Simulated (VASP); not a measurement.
# Li16Br15 (a cell with a defect) (V_Br) in VASP: single point with PBE

Aim: the single point of Li16Br15 (a cell with a defect) (V_Br) with PBE.

All numbers are computed with VASP 6.6.1; they aren't measurements. Logs are shortened: lines on timing, memory, paths and dates and some standing lists are left out, and cuts for length are marked.

## Step 1: The cell of the first run

The cell holds a defect, 31 atoms: a = 9.542 Å, b = 9.542 Å, c = 9.542 Å, α = 109.47°, β = 109.47°, γ = 109.47°.

## Step 2: Single point, PBE

The input, INCAR:

```
PREC = Accurate ; ENCUT = 520
EDIFF = 1E-6 ; ISMEAR = -1
SIGMA = 0.01 ; LREAL = Auto
LASPH = True ; NELM = 60
ALGO = Normal ; ISIF = 2
LWAVE = False ; LCHARG = False
GGA = PE ; NELECT = 152.0
NBANDS = 98
```

The input, KPOINTS:

```
regular mesh
0
Gamma
  1 1 1
```

The input, POSCAR:

```
Li16Br15
1.0
   -5.5088804400      5.5088804400      5.5088804400
    5.5088804400     -5.5088804400      5.5088804400
    5.5088804400      5.5088804400     -5.5088804400
Li Br
16 15
Direct
   -0.0008511883     -0.0011636259     -0.0017357705
   -0.0000778315      0.2495948065      0.7488633585
    0.0009002413      0.4995091749      0.5003405455
   -0.0005600256      0.7486264761      0.2493813817
    0.2496780879     -0.0011914418      0.7492398508
    0.2556754398      0.2555384150      0.5002926091
    0.2559841567      0.5002446893      0.2551902719
    0.2508383810      0.7498275982      0.0009165606
    0.4995186577      0.0003513752      0.4998633020
    0.4988882940      0.2541860827      0.2546530913
    0.5001433623      0.4987445644     -0.0002441422
    0.5005030557      0.7446245285      0.7441526655
    0.7500988914      0.0003076014      0.2498053532
    0.7500439760      0.2495456098      0.0008419178
    0.7453028726      0.4992050248      0.7450973586
    0.7446002538      0.7447490780      0.4997441934
    0.0001989774     -0.0003212349      0.4993864260
    0.0019595086      0.2504491906      0.2500170377
    0.0006303691      0.4993052364     -0.0005981212
   -0.0016927254      0.7486144287      0.7483276044
    0.2510805500      0.0014247129      0.2501961326
    0.2507838906      0.2499706040      0.0007025858
    0.2513197391      0.4994242340      0.7480626101
    0.2511487630      0.7487309522      0.4994017571
    0.5003338587     -0.0008778848     -0.0003557524
    0.5003399062      0.2500984266      0.7487267432
    0.5002194100      0.7487315453      0.2501085488
    0.7486861155     -0.0029450564      0.7480005552
    0.7494537632      0.2508440909      0.5000398757
    0.7489086962      0.4990586317      0.2502115670
    0.7492546400      0.7479352601     -0.0026498906
```

Potentials or basis: VASP PAW PBE potentials, release 64 (Li_sv, Br).

Started as:

```console
$ cat potpaw_PBE.64/Li_sv/POTCAR potpaw_PBE.64/Br/POTCAR > POTCAR
$ mpirun -np 1 vasp_gam > vasp.out
```

OUTCAR:

```text
PREC = Accurate
   ENCUT = 520
   EDIFF = 1E-6
   ISMEAR = -1
   LREAL = Auto
   LASPH = True
   NELM = 60
   ISIF = 2
   GGA = PE
   NELECT = 152.0

 ion  position               nearest neighbor table
   1  0.999  0.999  0.998-
   2  1.000  0.250  0.749-
   3  0.001  0.500  0.500-
   4  0.999  0.749  0.249-
   5  0.250  0.999  0.749-
   6  0.256  0.256  0.500-
[... 23 lines left out ...]
  30  0.749  0.499  0.250-
  31  0.749  0.748  0.997-

  LATTYP: Found a body centered cubic cell.
 ALAT       =    11.0177608800

  Lattice vectors:

 A1 = (  -5.5088804400,   5.5088804400,   5.5088804400)
 A2 = (   5.5088804400,  -5.5088804400,   5.5088804400)
 A3 = (   5.5088804400,   5.5088804400,  -5.5088804400)

Analysis of symmetry for initial positions (statically):
=====================================================================
 Subroutine PRICEL returns:
 Original cell was already a primitive cell.

 Routine SETGRP: Setting up the symmetry group for a
 body centered cubic supercell.

 Subroutine GETGRP returns: Found  1 space group operations
 (whereof  1 operations were pure point group operations)
 out of a pool of 48 trial point group operations.

The static configuration has the point symmetry C_1 .

Analysis of symmetry for dynamics (positions and initial velocities):
=====================================================================
 Subroutine PRICEL returns:
 Original cell was already a primitive cell.

 Routine SETGRP: Setting up the symmetry group for a
 body centered cubic supercell.

 Subroutine GETGRP returns: Found  1 space group operations
 (whereof  1 operations were pure point group operations)
 out of a pool of 48 trial point group operations.

The dynamic configuration has the point symmetry C_1 .

 Subroutine INISYM returns: Found  1 space group operations
 (whereof  1 operations are pure point group operations),
 and found     1 'primitive' translations

----------------------------------------------------------------------------------------

                                     Primitive cell

  volume of cell :     668.7288

  direct lattice vectors                    reciprocal lattice vectors
    -5.508880440  5.508880440  5.508880440     0.000000000  0.090762543  0.090762543
     5.508880440 -5.508880440  5.508880440     0.090762543  0.000000000  0.090762543
     5.508880440  5.508880440 -5.508880440     0.090762543  0.090762543  0.000000000

  length of vectors
     9.541660815  9.541660815  9.541660815     0.128357620  0.128357620  0.128357620

  position of ions in fractional coordinates (direct lattice)
     0.999148812  0.998836374  0.998264230
     0.999922168  0.249594806  0.748863359
     0.000900241  0.499509175  0.500340546
     0.999439974  0.748626476  0.249381382
     0.249678088  0.998808558  0.749239851
     0.255675440  0.255538415  0.500292609
[... 23 lines left out ...]
     0.748908696  0.499058632  0.250211567
     0.749254640  0.747935260  0.997350109

  ion indices of the primitive-cell ions
   primitive index   ion index
                 1           1
                 2           2
                 3           3
                 4           4
                 5           5
                 6           6
[... 23 lines left out ...]
                30          30
                31          31

----------------------------------------------------------------------------------------

 KPOINTS: regular mesh

Automatic generation of k-mesh.
 Grid dimensions read from file:
 generate k-points for:    1    1    1

 Generating k-lattice:

  Cartesian coordinates                     Fractional coordinates (reciprocal lattice)
     0.000000000  0.090762543  0.090762543     1.000000000  0.000000000  0.000000000
     0.090762543  0.000000000  0.090762543     0.000000000  1.000000000  0.000000000
     0.090762543  0.090762543  0.000000000     0.000000000  0.000000000  1.000000000

  Length of vectors
     0.128357620  0.128357620  0.128357620

  Shift w.r.t. Gamma in fractional coordinates (k-lattice)
     0.000000000  0.000000000  0.000000000

 Subroutine IBZKPT returns following result:
 ===========================================

 Found      1 irreducible k-points:

 Following reciprocal coordinates:
            Coordinates               Weight
  0.000000  0.000000  0.000000      1.000000
   k-points           NKPTS =      1   k-points in BZ     NKDIM =      1   number of bands    NBANDS=     98
   number of dos      NEDOS =    301   number of ions     NIONS =     31
   total plane-waves  NPLWV = 373248
   dimension x,y,z NGX =    72 NGY =   72 NGZ =   72
   dimension x,y,z NGXF=   144 NGYF=  144 NGZF=  144
   ions per type =              16  15
   NGX,Y,Z   is equivalent  to a cutoff of  12.54, 12.54, 12.54 a.u.
   NGXF,Y,Z  is equivalent  to a cutoff of  25.09, 25.09, 25.09 a.u.
 SYSTEM =  unknown system
   PREC   = accura    normal or accurate (medium, high low for compatibility)
   ISTART =      0    job   : 0-new  1-cont  2-samecut
   ICHARG =      2    charge: 1-file 2-atom 10-const
   ISPIN  =      1    spin polarized calculation?
   LNONCOLLINEAR =      F non collinear calculations
   LSORBIT =      F    spin-orbit coupling
   LASPH  =      T    aspherical Exc in radial PAW
   ENCUT  =  520.0 eV  38.22 Ry    6.18 a.u.  17.74 17.74 17.74*2*pi/ulx,y,z
   NELM   =     60;   NELMIN=  2; NELMDL= -5     # of ELM steps
   EDIFF  = 0.1E-05   stopping-criterion for ELM
   LREAL  =      T    real-space projection
   EDIFFG = 0.1E-04   stopping-criterion for IOM
   NSW    =      0    number of steps for IOM
   IBRION =     -1    ionic relax: 0-MD 1-quasi-New 2-CG
   NFREE  =      0    steps in history (QN), initial steepest desc. (CG)
   ISIF   =      2    stress and relaxation
   ISYM   =      2    0-nonsym 1-usesym 2-fastsym
   POTIM  = 0.5000    time-step for ionic-motion
   TEBEG  =    0.0;   TEEND  =   0.0 temperature during run
   PSTRESS=    0.0 pullay stress
   NELECT =     152.0000    total number of electrons
   NUPDOWN=      -1.0000    fix difference up-down
   EMIN   =  10.00;   EMAX   =-10.00  energy-range for DOS
   EFERMI =   0.00;   METHOD = LEGACY
   ISMEAR =    -1;   SIGMA  =   0.01  broadening in eV -4-tet -1-fermi 0-gaus
   EFERMI_NEDOS =   21; number of points for ismear=-14 and -15
   IALGO  =     38    algorithm
   IMIX   =      4    mixing-type and parameters
     AMIX     =   0.40;   BMIX     =  1.00
     AMIX_MAG =   1.60;   BMIX_MAG =  1.00
  volume/ion in A,a.u.               =      21.57       145.57
  Fermi-wavevector in a.u.,A,eV,Ry     =   0.999093  1.888012 13.581162  0.998187
  Thomas-Fermi vector in A             =   2.131360
   LORBIT       =      0    0 simple, 1 ext, 2 COOP (PROOUT), +10 PAW based schemes
   GGA     = PE    functional components
   LHFCALC =     F    Hartree Fock is set to
   AEXX    =    0.0000 exact exchange contribution
   IVDW    =     0    specifies the selected vdW correction
   LEPSILON=     F    determine dielectric tensor
   LRPA    =     F    only Hartree local field effects (RPA)
 non-spin polarized calculation
  energy-cutoff  :      520.00
  volume of cell :      668.73
 maximum number of plane-waves:      8979
 NGX is ok and might be reduce to    70
   NGX = 35   NGY = 35   NGZ = 35

 number of electron     152.0000082 magnetization

 Free energy of the ion-electron system (eV)
  ---------------------------------------------------
  ext. energy  EPLUGINS =         0.00000000
  ---------------------------------------------------
  free energy    TOTEN  =      -103.60608612 eV

  energy without entropy =     -103.60608612  energy(sigma->0) =     -103.60608612

 E-fermi :   0.4626     XC(G=0):  -8.1150

 val. band max:        0.1502200811   @ k =   0.0000   0.0000   0.0000
 cond. band min:       3.5358106796   @ k =   0.0000   0.0000   0.0000
 fundamental gap:      3.3855905985
 Fermi energy:         0.4625949414

 k-point     1 :       0.0000    0.0000    0.0000
  band No.  band energies     occupation
      1     -44.7354      2.00000
      2     -44.7347      2.00000
      3     -44.7311      2.00000
      4     -44.7279      2.00000
      5     -44.7235      2.00000
      6     -44.7146      2.00000
[... 80 lines left out ...]
     87       7.1156      0.00000
     88       7.1945      0.00000
 [bands above 88 left out]

------------------------ aborting loop because EDIFF is reached ----------------------------------------

  FORCE on cell =-STRESS in cart. coord.  units (eV):
  Direction    XX          YY          ZZ          XY          YZ          ZX
  --------------------------------------------------------------------------------------
  -------------------------------------------------------------------------------------
  Total       -6.9345592     -6.9178651     -6.9413208      0.0013313     -0.0199532      0.0028689
  in kB      -16.6141990    -16.5742024    -16.6303989      0.0031896     -0.0478050      0.0068735
  external PRESSURE =     -16.6062668 kB  Pullay stress =       0.0000000 kB

 VOLUME and BASIS-vectors are now :
 -----------------------------------------------------------------------------
  energy-cutoff  :      520.00
  volume of cell :      668.73
      direct lattice vectors                 reciprocal lattice vectors
    -5.508880440  5.508880440  5.508880440     0.000000000  0.090762543  0.090762543
     5.508880440 -5.508880440  5.508880440     0.090762543  0.000000000  0.090762543
     5.508880440  5.508880440 -5.508880440     0.090762543  0.090762543  0.000000000

 POSITION                                       TOTAL-FORCE (eV/Angst)
 -----------------------------------------------------------------------------------
      5.49760      5.50104      5.50734         0.002538      0.004657      0.000012
     -0.00807      8.25886      2.75804         0.001261      0.005153     -0.002812
      5.50309      0.00954      0.00038         0.001991     -0.007467     -0.000166
     -0.00789      2.75551      8.25608         0.002405     -0.003363      0.004536
      8.25434      0.00060      2.75029         0.004438     -0.001071      0.001035
      2.75530      2.75681      0.06016        -0.004005     -0.001405     -0.737692
[... 23 lines left out ...]
      0.00199      2.75478      5.49652         0.247887      0.003024     -0.244997
      5.48701      5.50155      2.75356        -0.229340     -0.241128      0.002754
 -----------------------------------------------------------------------------------
    total drift:                               -0.014728      0.004987      0.010642

  FREE ENERGIE OF THE ION-ELECTRON SYSTEM (eV)
  ---------------------------------------------------
  free  energy   TOTEN  =      -103.6060861224 eV

  energy  without entropy=     -103.6060861224  energy(sigma->0) =     -103.60608612
```

It took 2.4 min on 1 thread of Intel Xeon Platinum 8375C at 2.90GHz (Ice Lake), shared host; peak memory 0.67 GiB.

What came out:

```
Free energy   : -103.6061 eV
Largest force : 0.740 eV/Å
```

Forces on the atoms (eV/Å):
```
Li   0.003  0.005  0.000
Li   0.001  0.005 -0.003
Li   0.002 -0.007  0.000
Li   0.002 -0.003  0.005
Li   0.004 -0.001  0.001
Li  -0.004 -0.001 -0.738
Li  -0.004 -0.740 -0.003
Li  -0.003 -0.009  0.001
Li  -0.007  0.004  0.000
Li  -0.737  0.001  0.004
Li   0.002 -0.004  0.004
Li   0.735  0.004 -0.003
Li  -0.006  0.003 -0.001
Li  -0.005 -0.004  0.004
Li   0.002  0.728  0.004
Li  -0.003  0.004  0.735
Br  -0.013 -0.004  0.002
Br   0.000  0.245  0.239
Br  -0.002  0.002  0.000
Br  -0.004 -0.237 -0.243
Br   0.252  0.000  0.244
Br   0.246  0.248  0.001
Br  -0.234  0.002  0.242
Br  -0.241  0.239 -0.004
Br  -0.006  0.000 -0.001
Br  -0.002 -0.244  0.242
Br  -0.004  0.249 -0.248
Br  -0.233  0.002 -0.243
Br   0.239 -0.250 -0.001
Br   0.248  0.003 -0.245
Br  -0.229 -0.241  0.003
```

Caveat: the k points lie up to 0.81 Å⁻¹ apart; the cell carries a net charge on a neutralising background, which shifts energy and pressure; the cell is charged against a uniform background, so pressure and absolute levels hang on convention; the cutoff is under 1.25 times the usual one of these potentials, so pressure, stress and relaxed cells hold a basis-set (Pulay) error.
